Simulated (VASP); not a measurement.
# Cu2Sn2Pd (P-3m1) in VASP: a series of runs, part 2 of 2

VASP 6.6.1.

### 4 Single point, BLYP

Input file INCAR:

```
SYSTEM = Cu2Sn2Pd
PREC = Accurate
ENCUT = 520
EDIFF = 1E-7
ISMEAR = 1
SIGMA = 0.02
LREAL = .FALSE.
LASPH = .TRUE.
NELM = 100
ALGO = Normal
ISIF = 2
LWAVE = .FALSE.
LCHARG = .TRUE.
GGA = B5
ALDAX = 1.0
AGGAX = 1.0
AGGAC = 1.0
ALDAC = 0.0
LELF = .TRUE.
LVHAR = .TRUE.
NBANDS = 38
```

Input file KPOINTS:

```
Automatic mesh
0
G
  8 8 5
  0 0 0
```

Input file POSCAR:

```
Cu2Sn2Pd
1.0
    4.4158690000      0.0000000000      0.0000000000
   -2.2079340000      3.8242550000      0.0000000000
    0.0000000000      0.0000000000      5.5218450000
Cu Sn Pd
2 2 1
Direct
    0.3333333333      0.6666666667      0.7023370000
    0.6666666667      0.3333333333      0.2976630000
    0.3333333333      0.6666666667      0.2042310000
    0.6666666667      0.3333333333      0.7957690000
    0.0000000000      0.0000000000      0.5000000000
```

Potentials or basis: VASP PAW PBE potentials, release 64 (Cu, Sn_d, Pd).

On the command line:

```bash
> cat potpaw_PBE.64/Cu/POTCAR potpaw_PBE.64/Sn_d/POTCAR potpaw_PBE.64/Pd/POTCAR > POTCAR
> mpirun -np 1 vasp_std > vasp.out
```

OUTCAR:

```text
SYSTEM = Cu2Sn2Pd
   PREC = Accurate
   ENCUT = 520
   EDIFF = 1E-7
   ISMEAR = 1
   LREAL = .FALSE.
   LASPH = .TRUE.
   NELM = 100
   ISIF = 2
   GGA = B5

 ion  position               nearest neighbor table
   1  0.333  0.667  0.702-   4 2.60   4 2.60   4 2.60   3 2.75   3 2.77   5 2.78   5 2.78   5 2.78

   2  0.667  0.333  0.298-   3 2.60   3 2.60   3 2.60   4 2.75   4 2.77   5 2.78   5 2.78   5 2.78

   3  0.333  0.667  0.204-   2 2.60   2 2.60   2 2.60   1 2.75   1 2.77   5 3.03   5 3.03   5 3.03
                             4 3.40   4 3.40   4 3.40
   4  0.667  0.333  0.796-   1 2.60   1 2.60   1 2.60   2 2.75   2 2.77   5 3.03   5 3.03   5 3.03
                             3 3.40   3 3.40   3 3.40
[... 1192 lines left out ...]
  -------------------------------------------------------------------------------------
  Total        3.3630191      3.3630196      3.8427361      0.0000004      0.0000000      0.0000000
  in kB       57.7820150     57.7820230     66.0243156      0.0000076      0.0000000      0.0000000
  external PRESSURE =      60.5294512 kB  Pullay stress =       0.0000000 kB

 VOLUME and BASIS-vectors are now :
 -----------------------------------------------------------------------------
  energy-cutoff  :      520.00
  volume of cell :       93.25
      direct lattice vectors                 reciprocal lattice vectors
     4.415869000  0.000000000  0.000000000     0.226455993  0.130744390  0.000000000
    -2.207934000  3.824255000  0.000000000     0.000000000  0.261488839  0.000000000
     0.000000000  0.000000000  5.521845000     0.000000000  0.000000000  0.181098890

 POSITION                                       TOTAL-FORCE (eV/Angst)
 -----------------------------------------------------------------------------------
      0.00000      2.54950      3.87820         0.000000      0.000000      0.030378
      2.20793      1.27475      1.64365        -0.000000      0.000000     -0.030378
      0.00000      2.54950      1.12773         0.000000      0.000000     -0.105623
      2.20793      1.27475      4.39411         0.000000     -0.000000      0.105623
      0.00000      0.00000      2.76092        -0.000000      0.000000     -0.000000
 -----------------------------------------------------------------------------------
    total drift:                                0.000000     -0.000000      0.000000

  FREE ENERGIE OF THE ION-ELECTRON SYSTEM (eV)
  ---------------------------------------------------
  free  energy   TOTEN  =       -16.7675790759 eV

  energy  without entropy=      -16.7673492910  energy(sigma->0) =      -16.76750248
```

OSZICAR:

```text
N       E                     dE             d eps       ncg     rms          rms(c)
DAV:   1     0.618113623754E+03    0.61811E+03   -0.28090E+04  3112   0.255E+03
DAV:   2     0.756132802597E+02   -0.54250E+03   -0.52315E+03  3040   0.595E+02
DAV:   3    -0.148075632105E+02   -0.90421E+02   -0.86747E+02  3292   0.222E+02
DAV:   4    -0.189614391676E+02   -0.41539E+01   -0.41125E+01  3670   0.537E+01
DAV:   5    -0.191458065400E+02   -0.18437E+00   -0.18433E+00  4534   0.115E+01    0.147E+01
DAV:   6    -0.205286083251E+02   -0.13828E+01   -0.50522E+01  3870   0.149E+02    0.119E+01
DAV:   7    -0.168825012422E+02    0.36461E+01   -0.13233E+01  3886   0.664E+01    0.272E+00
DAV:   8    -0.167828468989E+02    0.99654E-01   -0.11961E+00  4466   0.124E+01    0.157E+00
DAV:   9    -0.168000887738E+02   -0.17242E-01   -0.25682E-01  4452   0.981E+00    0.143E+00
DAV:  10    -0.167666813032E+02    0.33407E-01   -0.15262E-01  3714   0.932E+00    0.241E-01
DAV:  11    -0.167677702226E+02   -0.10889E-02   -0.11847E-02  4406   0.133E+00    0.163E-01
DAV:  12    -0.167675672616E+02    0.20296E-03   -0.18637E-03  4106   0.800E-01    0.579E-02
DAV:  13    -0.167675784234E+02   -0.11162E-04   -0.21708E-04  3836   0.114E-01    0.121E-02
DAV:  14    -0.167675795064E+02   -0.10830E-05   -0.20295E-05  4756   0.797E-02    0.762E-03
DAV:  15    -0.167675792499E+02    0.25651E-06   -0.39599E-06  3910   0.383E-02    0.224E-03
DAV:  16    -0.167675791257E+02    0.12420E-06   -0.15933E-07  2238   0.783E-03    0.451E-04
DAV:  17    -0.167675790759E+02    0.49769E-07   -0.12627E-07  1958   0.458E-03
   1 F= -.16767579E+02 E0= -.16767502E+02  d E =-.229785E-03
```

It took 2.7 min on 1 thread of AMD EPYC 9R14 (Zen 4), shared host; peak memory 0.27 GiB.

What came out:

- Free energy: -16.7676 eV
- Pressure: 6.1 GPa
- Largest force: 0.106 eV/Å
- Band gap on the k mesh: zero (bands 30 and 31 overlap by 2.53 eV)

Forces in eV/Å, atoms in the order of the input:
```
Cu   0.000  0.000  0.030
Cu   0.000  0.000 -0.030
Sn   0.000  0.000 -0.106
Sn   0.000  0.000  0.106
Pd   0.000  0.000  0.000
```

Caveat: the cell stands under pressure; the PAW data sets were made with another functional, which shifts forces and pressure a little; spin-orbit coupling is left out, which moves the levels of the heavy elements.

### 5 Overview

```tsv
level	potentials or basis	gap on the mesh (eV)	pressure (GPa)	largest force (eV/Å)
PBEsol	VASP PAW PBE potentials, release 64 (Cu, Sn_d, Pd)	none	-5.4	0.17
LDA	VASP PAW LDA potentials, release 64 (Cu, Sn_d, Pd)	none	-8.5	0.24
BLYP	VASP PAW PBE potentials, release 64 (Cu, Sn_d, Pd)	none	6.1	0.11
```

Alike in all rows: task single point; no spin polarisation; cell as given; k mesh 8 × 8 × 5; cutoff (eV) 520; smearing methfessel-paxton 0.02 eV.

Caveats: spin-orbit coupling is left out, which moves the levels of the heavy elements; the cell stands under tension (at least some runs); the PAW data sets were made with another functional, which shifts forces and pressure a little (at least some runs); the cell stands under pressure (at least some runs).

Absolute energies hang on the potentials; compare differences alone.
